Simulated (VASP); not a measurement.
Wanted: the native input for a VASP 6.6.1 run.

```yaml
Task: single point
Functional: PBEsol
Potentials_or_basis: VASP PAW PBE potentials, release 64 (Ag, Au)
Cutoff: 520 eV
k_mesh: 8 × 8 × 5
Occupations: fermi-dirac, width 0.1 eV
Spin: no spin polarisation
Dipole_correction: no
Further_INCAR_settings: ALGO = Normal; EDIFF = 1e-06; NBANDS = 18
```

The structure of AgAu lies in POSCAR:

```
AgAu
1.0
    2.8808418008     -0.0000002833      0.0000000000
   -1.4404206550      2.4948823254      0.0000000000
    0.0000000000      0.0000000000      4.6969559868
Ag Au
1 1
Direct
    0.0000000000      0.0000000000      0.5000000000
    0.6666666667      0.3333333333      0.0000000000
```

The cell comes from a database or a generator and needn't be the stable form of this composition.

These files were run (other wordings do the same):

INCAR

```
SYSTEM = AgAu
  PREC = Accurate
  ENCUT = 520
  EDIFF = 1E-6
  ISMEAR = -1
  SIGMA = 0.1
  LREAL = .FALSE.
  LASPH = .TRUE.
  NELM = 60
  ALGO = Normal
  ISIF = 2
  LWAVE = .FALSE.
  LCHARG = .FALSE.
  GGA = PS
  NBANDS = 18
```

KPOINTS

```
regular mesh
0
G
  8 8 5
  0 0 0
```

Potentials or basis: VASP PAW PBE potentials, release 64 (Ag, Au).

Command:

```sh
$ cat potpaw_PBE.64/Ag/POTCAR potpaw_PBE.64/Au/POTCAR > POTCAR
$ mpirun -np 1 vasp_std > vasp.out
```

It gave:

```json
{
  "Pressure": "-0.2 GPa",
  "Band gap on the k mesh": "none (metal or under the smearing width)"
}
```

Caveat: the PAW data sets were made with another functional, which shifts forces and pressure a little.

Run time: 11 s on 1 thread of Intel Xeon 6975P-C (shared host), peak memory 0.17 GiB.
